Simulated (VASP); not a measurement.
# HfRu (Pm-3m) in VASP: notebook, part 2 of 2

VASP 6.6.1.

### 3 Single point, r2SCAN (volume scaled by 1.06)

Input file POSCAR:

```
HfRu
1.0
    3.2941328350      0.0000000000      0.0000000000
    0.0000000000      3.2941328350      0.0000000000
    0.0000000000      0.0000000000      3.2941328350
Hf Ru
1 1
Direct
    0.0000000000      0.0000000000      0.0000000000
    0.5000000000      0.5000000000      0.5000000000
```

Input file INCAR.step1:

```
SYSTEM = HfRu
PREC = Accurate
ENCUT = 520
ISMEAR = 0
SIGMA = 0.1
LREAL = .FALSE.
LASPH = .TRUE.
NELM = 80
NBANDS = 19
GGA = PE
ALGO = Normal
EDIFF = 1E-4
LWAVE = .TRUE.
LCHARG = .FALSE.
```

Input file INCAR.step2:

```
SYSTEM = HfRu
PREC = Accurate
ENCUT = 520
EDIFF = 1E-6
ISMEAR = 0
SIGMA = 0.1
LREAL = .FALSE.
LASPH = .TRUE.
NELM = 80
ALGO = Normal
ISIF = 2
LWAVE = .FALSE.
LCHARG = .FALSE.
METAGGA = R2SCAN
LMIXTAU = .TRUE.
NBANDS = 19
ISTART = 1
```

Input file KPOINTS:

```
regular mesh
0
G
  14 14 14
  0 0 0
```

Potentials or basis: VASP PAW PBE potentials, release 64 (Hf_pv, Ru_pv).

Started as:

```sh
$ cat potpaw_PBE.64/Hf_pv/POTCAR potpaw_PBE.64/Ru_pv/POTCAR > POTCAR
$ cp INCAR.step1 INCAR
$ mpirun -np 1 vasp_std > vasp.out
$ cp INCAR.step2 INCAR
$ mpirun -np 1 vasp_std > vasp.out
```

OUTCAR:

```text
SYSTEM = HfRu
   PREC = Accurate
   ENCUT = 520
   EDIFF = 1E-6
   ISMEAR = 0
   LREAL = .FALSE.
   LASPH = .TRUE.
   NELM = 80
   ISIF = 2
   METAGGA = R2SCAN
   ISTART = 1

 ion  position               nearest neighbor table
   1  0.000  0.000  0.000-   2 2.85   2 2.85   2 2.85   2 2.85   2 2.85   2 2.85   2 2.85   2 2.85

   2  0.500  0.500  0.500-   1 2.85   1 2.85   1 2.85   1 2.85   1 2.85   1 2.85   1 2.85   1 2.85

  LATTYP: Found a simple cubic cell.
 ALAT       =     3.2941328350

  Lattice vectors:

 A1 = (   3.2941328350,   0.0000000000,   0.0000000000)
 A2 = (   0.0000000000,   3.2941328350,   0.0000000000)
 A3 = (   0.0000000000,   0.0000000000,   3.2941328350)

Analysis of symmetry for initial positions (statically):
=====================================================================
 Subroutine PRICEL returns:
 Original cell was already a primitive cell.

 Routine SETGRP: Setting up the symmetry group for a
 simple cubic supercell.

 Subroutine GETGRP returns: Found 48 space group operations
 (whereof 48 operations were pure point group operations)
 out of a pool of 48 trial point group operations.

The static configuration has the point symmetry O_h .

Analysis of symmetry for dynamics (positions and initial velocities):
=====================================================================
 Subroutine PRICEL returns:
 Original cell was already a primitive cell.

 Routine SETGRP: Setting up the symmetry group for a
 simple cubic supercell.

 Subroutine GETGRP returns: Found 48 space group operations
 (whereof 48 operations were pure point group operations)
 out of a pool of 48 trial point group operations.

The dynamic configuration has the point symmetry O_h .

 Subroutine INISYM returns: Found 48 space group operations
 (whereof 48 operations are pure point group operations),
 and found     1 'primitive' translations

----------------------------------------------------------------------------------------

                                     Primitive cell

  volume of cell :      35.7457

  direct lattice vectors                    reciprocal lattice vectors
     3.294132835  0.000000000  0.000000000     0.303570029  0.000000000  0.000000000
     0.000000000  3.294132835  0.000000000     0.000000000  0.303570029  0.000000000
     0.000000000  0.000000000  3.294132835     0.000000000  0.000000000  0.303570029

  length of vectors
     3.294132835  3.294132835  3.294132835     0.303570029  0.303570029  0.303570029

  position of ions in fractional coordinates (direct lattice)
     0.000000000  0.000000000  0.000000000
     0.500000000  0.500000000  0.500000000

  ion indices of the primitive-cell ions
   primitive index   ion index
                 1           1
                 2           2

----------------------------------------------------------------------------------------

 KPOINTS: regular mesh

Automatic generation of k-mesh.
 Grid dimensions read from file:
 generate k-points for:   14   14   14

 Generating k-lattice:

  Cartesian coordinates                     Fractional coordinates (reciprocal lattice)
     0.021683573  0.000000000  0.000000000     0.071428571  0.000000000  0.000000000
     0.000000000  0.021683573  0.000000000     0.000000000  0.071428571  0.000000000
     0.000000000  0.000000000  0.021683573     0.000000000  0.000000000  0.071428571

  Length of vectors
     0.021683573  0.021683573  0.021683573

  Shift w.r.t. Gamma in fractional coordinates (k-lattice)
     0.000000000  0.000000000  0.000000000

 Subroutine IBZKPT returns following result:
 ===========================================

 Found    120 irreducible k-points:

 Following reciprocal coordinates:
            Coordinates               Weight
  0.000000  0.000000  0.000000      1.000000
  0.071429  0.000000  0.000000      6.000000
  0.142857  0.000000  0.000000      6.000000
  0.214286  0.000000  0.000000      6.000000
  0.285714  0.000000  0.000000      6.000000
  0.357143  0.000000  0.000000      6.000000
[... 16 lines left out ...]
  0.285714  0.214286  0.000000     24.000000
  0.357143  0.214286  0.000000     24.000000
 [... further k-points ...]
   k-points           NKPTS =    120   k-points in BZ     NKDIM =    120   number of bands    NBANDS=     19
   number of dos      NEDOS =    301   number of ions     NIONS =      2
   total plane-waves  NPLWV =  13824
   dimension x,y,z NGX =    24 NGY =   24 NGZ =   24
   dimension x,y,z NGXF=    48 NGYF=   48 NGZF=   48
   ions per type =               1   1
   NGX,Y,Z   is equivalent  to a cutoff of  12.11, 12.11, 12.11 a.u.
   NGXF,Y,Z  is equivalent  to a cutoff of  24.22, 24.22, 24.22 a.u.
 SYSTEM =  HfRu
   PREC   = accura    normal or accurate (medium, high low for compatibility)
   ISTART =      1    job   : 0-new  1-cont  2-samecut
   ICHARG =      0    charge: 1-file 2-atom 10-const
   ISPIN  =      1    spin polarized calculation?
   LNONCOLLINEAR =      F non collinear calculations
   LSORBIT =      F    spin-orbit coupling
   LASPH  =      T    aspherical Exc in radial PAW
   ENCUT  =  520.0 eV  38.22 Ry    6.18 a.u.   6.12  6.12  6.12*2*pi/ulx,y,z
   NELM   =     80;   NELMIN=  2; NELMDL=  0     # of ELM steps
   EDIFF  = 0.1E-05   stopping-criterion for ELM
   LREAL  =      F    real-space projection
   EDIFFG = 0.1E-04   stopping-criterion for IOM
   NSW    =      0    number of steps for IOM
   IBRION =     -1    ionic relax: 0-MD 1-quasi-New 2-CG
   NFREE  =      0    steps in history (QN), initial steepest desc. (CG)
   ISIF   =      2    stress and relaxation
   ISYM   =      2    0-nonsym 1-usesym 2-fastsym
   POTIM  = 0.5000    time-step for ionic-motion
   TEBEG  =    0.0;   TEEND  =   0.0 temperature during run
   PSTRESS=    0.0 pullay stress
   NELECT =      24.0000    total number of electrons
   NUPDOWN=      -1.0000    fix difference up-down
   EMIN   =  10.00;   EMAX   =-10.00  energy-range for DOS
   EFERMI =   0.00;   METHOD = LEGACY
   ISMEAR =     0;   SIGMA  =   0.10  broadening in eV -4-tet -1-fermi 0-gaus
   EFERMI_NEDOS =   21; number of points for ismear=-14 and -15
   IALGO  =     38    algorithm
   IMIX   =      4    mixing-type and parameters
     AMIX     =   0.40;   BMIX     =  1.00
     AMIX_MAG =   1.60;   BMIX_MAG =  1.00
  volume/ion in A,a.u.               =      17.87       120.61
  Fermi-wavevector in a.u.,A,eV,Ry     =   1.433521  2.708962 27.959744  2.054983
  Thomas-Fermi vector in A             =   2.553030
   LORBIT       =      0    0 simple, 1 ext, 2 COOP (PROOUT), +10 PAW based schemes
   METAGGA = R2SCAN    functional components
   LHFCALC =     F    Hartree Fock is set to
   AEXX    =    0.0000 exact exchange contribution
   IVDW    =     0    specifies the selected vdW correction
   LEPSILON=     F    determine dielectric tensor
   LRPA    =     F    only Hartree local field effects (RPA)
 non-spin polarized calculation
 Gauss-broadening in eV      SIGMA  =   0.10
  energy-cutoff  :      520.00
  volume of cell :       35.75
 maximum number of plane-waves:       992
   NGX = 13   NGY = 13   NGZ = 13

 number of electron      24.0000000 magnetization

 Free energy of the ion-electron system (eV)
  ---------------------------------------------------
  ext. energy  EPLUGINS =         0.00000000
  ---------------------------------------------------
  free energy    TOTEN  =       -72.30076538 eV

  energy without entropy =      -72.29939713  energy(sigma->0) =      -72.30008126

 E-fermi :   7.8788     XC(G=0): -13.4590

 val. band max:        7.8277956726   @ k =   0.4286   0.0714   0.0714
 cond. band min:       7.8874051350   @ k =   0.5000   0.4286   0.1429
 fundamental gap:      0.0596094624
 Fermi energy:         7.8787878319

 k-point     1 :       0.0000    0.0000    0.0000
  band No.  band energies     occupation
      1     -36.1162      2.00000
      2     -36.1162      2.00000
      3     -36.1162      2.00000
      4     -24.0233      2.00000
      5     -24.0233      2.00000
      6     -24.0233      2.00000
[... 11 lines left out ...]
     18      16.1523      0.00000
     19      16.1523      0.00000
[... 485 lines left out ...]
 k-point    24 :       0.3571    0.2143    0.0000
  band No.  band energies     occupation
      1     -36.1749      2.00000
      2     -36.1399      2.00000
      3     -36.1049      2.00000
      4     -24.2698      2.00000
      5     -24.1250      2.00000
      6     -24.0045      2.00000
[... 11 lines left out ...]
     18      14.3752      0.00000
     19      17.0418      0.00000

 [... further k-points ...]

------------------------ aborting loop because EDIFF is reached ----------------------------------------

  FORCE on cell =-STRESS in cart. coord.  units (eV):
  Direction    XX          YY          ZZ          XY          YZ          ZX
  --------------------------------------------------------------------------------------
  -------------------------------------------------------------------------------------
  Total       -2.6191758     -2.6191758     -2.6191758      0.0000000     -0.0000000      0.0000000
  in kB     -117.3956240   -117.3956240   -117.3956240      0.0000000     -0.0000000      0.0000000
  external PRESSURE =    -117.3956240 kB  Pullay stress =       0.0000000 kB

 VOLUME and BASIS-vectors are now :
 -----------------------------------------------------------------------------
  energy-cutoff  :      520.00
  volume of cell :       35.75
      direct lattice vectors                 reciprocal lattice vectors
     3.294132835  0.000000000  0.000000000     0.303570029  0.000000000  0.000000000
     0.000000000  3.294132835  0.000000000     0.000000000  0.303570029  0.000000000
     0.000000000  0.000000000  3.294132835     0.000000000  0.000000000  0.303570029

 POSITION                                       TOTAL-FORCE (eV/Angst)
 -----------------------------------------------------------------------------------
      0.00000      0.00000      0.00000         0.000000      0.000000      0.000000
      1.64707      1.64707      1.64707         0.000000      0.000000      0.000000
 -----------------------------------------------------------------------------------
    total drift:                                0.000000      0.000000     -0.000000

  FREE ENERGIE OF THE ION-ELECTRON SYSTEM (eV)
  ---------------------------------------------------
  free  energy   TOTEN  =       -72.3007653831 eV

  energy  without entropy=      -72.2993971321  energy(sigma->0) =      -72.30008126
```

OSZICAR.step1:

```text
N       E                     dE             d eps       ncg     rms          rms(c)
DAV:   1     0.164254142832E+03    0.16425E+03   -0.14187E+04  4560   0.128E+03
DAV:   2    -0.174275310606E+02   -0.18168E+03   -0.17777E+03  5013   0.359E+02
DAV:   3    -0.215936651673E+02   -0.41661E+01   -0.41302E+01  5436   0.498E+01
DAV:   4    -0.216298172309E+02   -0.36152E-01   -0.36137E-01  5487   0.466E+00
DAV:   5    -0.216303591613E+02   -0.54193E-03   -0.54190E-03  5354   0.499E-01    0.578E+01
DAV:   6    -0.209288310398E+02    0.70153E+00   -0.15098E+00  5000   0.957E+00    0.310E+01
DAV:   7    -0.211799417056E+02   -0.25111E+00   -0.44720E+00  4948   0.877E+00    0.178E+01
DAV:   8    -0.207095614977E+02    0.47038E+00   -0.27741E+00  4835   0.856E+00    0.316E+00
DAV:   9    -0.207018163714E+02    0.77451E-02   -0.71426E-02  5025   0.206E+00    0.241E+00
DAV:  10    -0.207016606380E+02    0.15573E-03   -0.65952E-04  5466   0.187E-01    0.360E-01
DAV:  11    -0.207016581562E+02    0.24818E-05   -0.13793E-04  4029   0.692E-02
   1 F= -.20701658E+02 E0= -.20700550E+02  d E =-.221590E-02
```

It took 89 s on 1 thread of Intel Xeon 6975P-C (Granite Rapids), shared host; peak memory 0.21 GiB.

What came out:

- Free energy: -72.3008 eV
- Pressure: -11.7 GPa
- Band gap on the k mesh: zero (band 12 reaches 8.65 eV, above the bottom of band 13 at 7.19 eV)

Levels at points of the mesh, in eV from the Fermi level:
```
           k point  band 8  band 9  band 10  band 11  band 12  band 13  band 14  band 15  band 16  band 17
(0.00, 0.00, 0.00)   -4.75   -4.75    -1.70    -1.70    -1.70     2.19     2.19     5.51     5.51     5.51
(0.50, 0.00, 0.00)   -4.15   -3.10    -1.92    -1.92    -1.05    -0.69     1.07     1.55     1.55     4.17
(0.50, 0.50, 0.00)   -4.93   -3.14    -3.14     0.09     0.77     0.86     0.86     2.82     5.42     5.42
(0.50, 0.50, 0.50)   -3.17   -3.17    -1.79    -1.79    -1.79     0.16     0.16     6.18     6.18     6.85
```

Caveat: the PAW data sets were made with another functional, which shifts forces and pressure a little; spin-orbit coupling is left out, which moves the levels of the heavy elements.
